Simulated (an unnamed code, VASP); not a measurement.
# Cross-check of CsSiCl3 between VASP and the unnamed code

One calculation is typed for both programs; each brings its own data sets. How far apart do they land? The cell is taken from a series of runs on this material, whose earlier steps may have relaxed, scaled, displaced or heated it; both programs get it as it stands.

Main program and level: unnamed code; plane waves, with VASP 6.6.1 beside it; PBE.

The structure was built from a prototype and need not be the compound's stable phase.

## Step 1: Starting point

The structure is cubic, space group Pm-3m (No. 221). The conventional cell has a = 5.100 Å, b = 5.100 Å, c = 5.100 Å, α = 90.00°, β = 90.00°, γ = 90.00°. Cs has 12 Cl at 3.61 Å and 8 Si at 4.42 Å nearest. Nearest to Cl lie 2 Si at 2.55 Å and 4 Cs at 3.61 Å. Nearest to Si lie 6 Cl at 2.55 Å and 8 Cs at 4.42 Å. As first built, before any earlier steps moved the atoms or strained the cell (in the runner's words): all Br replaced by Cl and Ge replaced by Si in the Pm-3m structure of CsGeBr3. Farther neighbours and most contacts between anions are not listed.

As a file:

```cif
data_structure
_symmetry_space_group_name_H-M 'Pm-3m'
_symmetry_Int_Tables_number 221
_cell_length_a 5.1000
_cell_length_b 5.1000
_cell_length_c 5.1000
_cell_angle_alpha 90.000
_cell_angle_beta 90.000
_cell_angle_gamma 90.000
_cell_volume 132.65
loop_
_atom_site_label
_atom_site_type_symbol
_atom_site_symmetry_multiplicity
_atom_site_Wyckoff_symbol
_atom_site_fract_x
_atom_site_fract_y
_atom_site_fract_z
_atom_site_occupancy
Cs1 Cs 1 a 0.00000 0.00000 0.00000 1
Cl1 Cl 3 c 0.00000 0.50000 0.50000 1
Si1 Si 1 b 0.50000 0.50000 0.50000 1
```

## Step 2: VASP: relaxation of cell and atoms, PBE

The relaxed volume is the usual yardstick between codes: in a stiff, nearly cubic crystal its relative difference is about their pressure difference at one cell divided by the bulk modulus.

Lines of VASP's logs that name or quote its potential files are left out.

The input, INCAR:

```
SYSTEM = CsSiCl3
  PREC = Accurate
  ENCUT = 600
  EDIFF = 1E-6
  ISMEAR = -1
  SIGMA = 0.05
  LREAL = .False.
  LASPH = .True.
  NELM = 80
  ALGO = Normal
  ISIF = 3
  LWAVE = .False.
  LCHARG = .False.
  GGA = PE
  IBRION = 2
  NSW = 70
  EDIFFG = -0.02
```

The input, POSCAR:

```
CsSiCl3
1.0
    5.0999850800      0.0000000000      0.0000000000
    0.0000000000      5.0999850800      0.0000000000
    0.0000000000      0.0000000000      5.0999850800
Cs Cl Si
1 3 1
Direct
    0.0000000000      0.0000000000      0.0000000000
    0.0000000000      0.5000000000      0.5000000000
    0.5000000000      0.0000000000      0.5000000000
    0.5000000000      0.5000000000      0.0000000000
    0.5000000000      0.5000000000      0.5000000000
```

The input, KPOINTS:

```
Automatic mesh
0
Gamma
  5 5 5
  0 0 0
```

The projector-augmented-wave data sets are Cs_sv, Cl and Si (PBE family, release 64).

Run with:

```
mpirun -np 1 vasp_std > vasp.out
```

Numbers of over 12 decimals in the logs are rounded to 6 here.

The program printed:

```text
[banner, memory and clock lines left out]
POSCAR found type information on POSCAR CsClSi
 POSCAR found :  3 types and       5 ions
 LDA part: xc-table for (Slater+PW92), standard interpolation
 POSCAR, INCAR and KPOINTS ok, starting setup
 FFT: planning ... GRIDC
 FFT: planning ... GRID_SOFT
 FFT: planning ... GRID
 WAVECAR not read
 entering main loop
N       E                     dE             d eps       ncg     rms          rms(c)
DAV:   1     0.239523506570E+03    0.23952E+03   -0.16464E+04   420   0.158E+03
DAV:   2     0.266250281629E+01   -0.23686E+03   -0.22986E+03   589   0.245E+02
DAV:   3    -0.176958224001E+02   -0.20358E+02   -0.20282E+02   490   0.824E+01
DAV:   4    -0.180261067885E+02   -0.33028E+00   -0.32984E+00   510   0.124E+01
DAV:   5    -0.180330925299E+02   -0.69857E-02   -0.69833E-02   523   0.182E+00    0.865E+00
DAV:   6    -0.176299693421E+02    0.40312E+00   -0.94420E-01   490   0.471E+00    0.517E+00
DAV:   7    -0.176252406538E+02    0.47287E-02   -0.29641E-01   547   0.269E+00    0.181E+00
DAV:   8    -0.176299477585E+02   -0.47071E-02   -0.38568E-02   510   0.108E+00    0.168E-01
DAV:   9    -0.176299723521E+02   -0.24594E-04   -0.35176E-03   510   0.338E-01    0.750E-02
DAV:  10    -0.176302529845E+02   -0.28063E-03   -0.39452E-04   500   0.135E-01    0.352E-02
DAV:  11    -0.176302938180E+02   -0.40834E-04   -0.80529E-05   520   0.589E-02    0.101E-02
DAV:  12    -0.176302940254E+02   -0.20742E-06   -0.71596E-06   505   0.159E-02
   1 F= -.17630294E+02 E0= -.17630294E+02  d E =-.176303E+02
       N       E                     dE             d eps       ncg     rms          rms(c)
DAV:   1    -0.182084473863E+02   -0.57815E+00   -0.10822E+01   460   0.184E+01    0.418E+00
DAV:   2    -0.177554391910E+02    0.45301E+00   -0.10082E+00   460   0.531E+00    0.125E+00
DAV:   3    -0.176943153087E+02    0.61124E-01   -0.23568E-01   455   0.240E+00    0.975E-01
DAV:   4    -0.176898918682E+02    0.44234E-02   -0.63219E-03   500   0.492E-01    0.639E-01
DAV:   5    -0.176878626879E+02    0.20292E-02   -0.70631E-03   495   0.431E-01    0.175E-01
DAV:   6    -0.176878824384E+02   -0.19750E-04   -0.58676E-04   510   0.138E-01    0.345E-02
DAV:   7    -0.176878766453E+02    0.57931E-05   -0.55257E-05   505   0.407E-02    0.169E-02
DAV:   8    -0.176878769533E+02   -0.30796E-06   -0.53130E-06   510   0.168E-02
   2 F= -.17687877E+02 E0= -.17687877E+02  d E =-.575829E-01
       N       E                     dE             d eps       ncg     rms          rms(c)
DAV:   1    -0.177459377034E+02   -0.58061E-01   -0.11382E+00   460   0.602E+00    0.138E+00
DAV:   2    -0.176979840299E+02    0.47954E-01   -0.10678E-01   450   0.172E+00    0.405E-01
DAV:   3    -0.176916936238E+02    0.62904E-02   -0.23825E-02   475   0.763E-01    0.299E-01
DAV:   4    -0.176911374529E+02    0.55617E-03   -0.77984E-04   490   0.169E-01    0.178E-01
DAV:   5    -0.176909385574E+02    0.19890E-03   -0.66183E-04   490   0.133E-01    0.514E-02
DAV:   6    -0.176909326170E+02    0.59404E-05   -0.44199E-05   490   0.397E-02    0.970E-03
DAV:   7    -0.176909327035E+02   -0.86538E-07   -0.32664E-06   457   0.104E-02
   3 F= -.17690933E+02 E0= -.17690933E+02  d E =-.606387E-01
[... lines that VASP prints between these steps are left out, but for these:]
 reached required accuracy - stopping structural energy minimisation
```

Parts of OUTCAR (step 2):

```text
 ion  position               nearest neighbor table
   1  0.000  0.000  0.000-
   2  0.000  0.500  0.500-   5 2.55   5 2.55
   3  0.500  0.000  0.500-   5 2.55   5 2.55
   4  0.500  0.500  0.000-   5 2.55   5 2.55
   5  0.500  0.500  0.500-   2 2.55   3 2.55   4 2.55   4 2.55   3 2.55   2 2.55

----------------------------------------------------------------------------------------

  volume of cell :     132.6498

  direct lattice vectors                    reciprocal lattice vectors
     5.099985080  0.000000000  0.000000000     0.196079005  0.000000000  0.000000000
     0.000000000  5.099985080  0.000000000     0.000000000  0.196079005  0.000000000
     0.000000000  0.000000000  5.099985080     0.000000000  0.000000000  0.196079005

 Following reciprocal coordinates:
            Coordinates               Weight
  0.000000  0.000000  0.000000      1.000000
  0.200000  0.000000  0.000000      6.000000
  0.400000  0.000000  0.000000      6.000000
  0.200000  0.200000  0.000000     12.000000
  0.400000  0.200000  0.000000     24.000000
  0.400000  0.400000  0.000000     12.000000
  0.200000  0.200000  0.200000      8.000000
  0.400000  0.200000  0.200000     24.000000
  0.400000  0.400000  0.200000     24.000000
  0.400000  0.400000  0.400000      8.000000
   k-points           NKPTS =     10   k-points in BZ     NKDIM =     10   number of bands    NBANDS=     21
   number of dos      NEDOS =    301   number of ions     NIONS =      5
   total plane-waves  NPLWV =  74088
   dimension x,y,z NGX =    42 NGY =   42 NGZ =   42
   dimension x,y,z NGXF=    84 NGYF=   84 NGZF=   84
   ions per type =               1   3   1
   NGX,Y,Z   is equivalent  to a cutoff of  13.69, 13.69, 13.69 a.u.
   NGXF,Y,Z  is equivalent  to a cutoff of  27.38, 27.38, 27.38 a.u.
 SYSTEM =  CsSiCl3
[...]
11      -2.9161      2.00000
     12      -0.4346      2.00000
     13      -0.4346      2.00000
     14      -0.4346      2.00000
     15      -0.1581      2.00000
     16      -0.1581      2.00000
     17      -0.1581      2.00000
     18       6.3847      0.00000
     19       6.7150      0.00000
     20       6.7150      0.00000
     21       7.2585      0.00000

 k-point     2 :       0.2000    0.0000    0.0000
  band No.  band energies     occupation
      1     -18.5265      2.00000
      2     -13.2185      2.00000
      3     -12.5458      2.00000
      4     -12.4779      2.00000
      5      -5.4076      2.00000
      6      -5.4076      2.00000
      7      -5.3984      2.00000
      8      -3.9825      2.00000
      9      -2.9342      2.00000
     10      -2.9342      2.00000
     11      -1.6825      2.00000
     12      -0.5053      2.00000
     13      -0.5053      2.00000
     14      -0.5047      2.00000
     15      -0.2433      2.00000
     16      -0.2433      2.00000
     17      -0.1082      2.00000
     18       6.7751      0.00000
     19       6.8888      0.00000
     20       7.0838      0.00000
     21       7.1222      0.00000

 k-point     3 :       0.4000    0.0000    0.0000
  band No.  band energies     occupation
      1     -18.5215      2.00000
      2     -13.0995      2.00000
      3     -12.6844      2.00000
      4     -12.4748      2.00000
      5      -5.3643      2.00000
      6      -5.3643      2.00000
      7      -5.3444      2.00000
      8      -4.5407      2.00000
      9      -2.9161      2.00000
     10      -2.9161      2.00000
     11      -1.1936      2.00000
     12      -0.6123      2.00000
     13      -0.6054      2.00000
     14      -0.6054      2.00000
     15      -0.3854      2.00000
     16      -0.3854      2.00000
     17       0.6809      2.00000
     18       4.8967      0.00000
     19       7.5681      0.00000
     20       7.6674      0.00000
     21       7.8085      0.00000

 k-point     4 :       0.2000    0.2000    0.0000
  band No.  band energies     occupation
      1     -18.5237      2.00000
      2     -13.1641      2.00000
      3     -12.5692      2.00000
      4     -12.5129      2.00000
      5      -5.4254      2.00000
      6      -5.3848      2.00000
      7      -5.3616      2.00000
      8      -4.5380      2.00000
      9      -2.9058      2.00000
     10      -2.4425      2.00000
     11      -1.4965      2.00000
     12      -0.7534      2.00000
     13      -0.5750      2.00000
     14      -0.3896      2.00000
     15      -0.3440      2.00000
     16      -0.1418      2.00000
     17       0.0148      2.00000
     18       6.5192      0.00000
     19       6.7423      0.00000
     20       7.2572      0.00000
     21       7.3414      0.00000

------------------------ aborting loop because EDIFF is reached ----------------------------------------

  FORCE on cell =-STRESS in cart. coord.  units (eV):
  Direction    XX          YY          ZZ          XY          YZ          ZX
  --------------------------------------------------------------------------------------
  augment   -80.71049   -80.71049   -80.71049    -0.00000     0.00000     0.00000
  -------------------------------------------------------------------------------------
  Total       -0.0313028     -0.0313028     -0.0313028     -0.0000000      0.0000000     -0.0000000
  in kB       -0.3527194     -0.3527194     -0.3527194     -0.0000000      0.0000000     -0.0000000
  external PRESSURE =      -0.3527194 kB  Pullay stress =       0.0000000 kB

 VOLUME and BASIS-vectors are now :
 -----------------------------------------------------------------------------
  energy-cutoff  :      600.00
  volume of cell :      142.19
      direct lattice vectors                 reciprocal lattice vectors
     5.219410299  0.000000000 -0.000000000     0.191592525  0.000000000  0.000000000
    -0.000000000  5.219410299  0.000000000    -0.000000000  0.191592525 -0.000000000
    -0.000000000  0.000000000  5.219410299     0.000000000 -0.000000000  0.191592525

 POSITION                                       TOTAL-FORCE (eV/Angst)
 -----------------------------------------------------------------------------------
      0.00000      0.00000      0.00000        -0.000000      0.000000      0.000000
     -0.00000      2.60971      2.60971         0.000000      0.000000      0.000000
      2.60971      0.00000      2.60971        -0.000000     -0.000000      0.000000
      2.60971      2.60971      0.00000        -0.000000      0.000000      0.000000
      2.60971      2.60971      2.60971         0.000000      0.000000      0.000000
 -----------------------------------------------------------------------------------
    total drift:                                0.000000     -0.000000      0.000000

  FREE ENERGIE OF THE ION-ELECTRON SYSTEM (eV)
  ---------------------------------------------------
  free  energy   TOTEN  =       -17.6909327035 eV

  energy  without entropy=      -17.6909326861  energy(sigma->0) =      -17.69093269

 reached required accuracy - stopping structural energy minimisation

[... 6 further parts left out ...]
```

CONTCAR:

```
CsSiCl3
   1.00000000000000
     5.2194102985348758    0.0000000000000000   -0.0000000000000000
    -0.0000000000000000    5.2194102985348758    0.0000000000000000
    -0.0000000000000000    0.0000000000000000    5.2194102985348758
  Cs              Cl              Si
     1     3     1
Direct
     0.0000000000000000    0.0000000000000000    0.0000000000000000
     0.0000000000000000    0.5000000000000000    0.5000000000000000
     0.5000000000000000    0.0000000000000000    0.5000000000000000
     0.5000000000000000    0.5000000000000000    0.0000000000000000
     0.5000000000000000    0.5000000000000000    0.5000000000000000
```

[end of part 1 of 2]

[Lines on the potential files, build, host, timing and source positions are cut from VASP's logs without a mark.]

[Logs are printed without paths, hosts, clocks, repeated set-up lines and the standing remarks that a program may print on its own settings, such as how far it seeks lower states.]

[Hosts, paths, dates, database ids (printed as entryN), source tags and the programs' standing remarks are cut or masked in the printed files.]

[VASP runs that did not converge can be left out without a line of their own.]
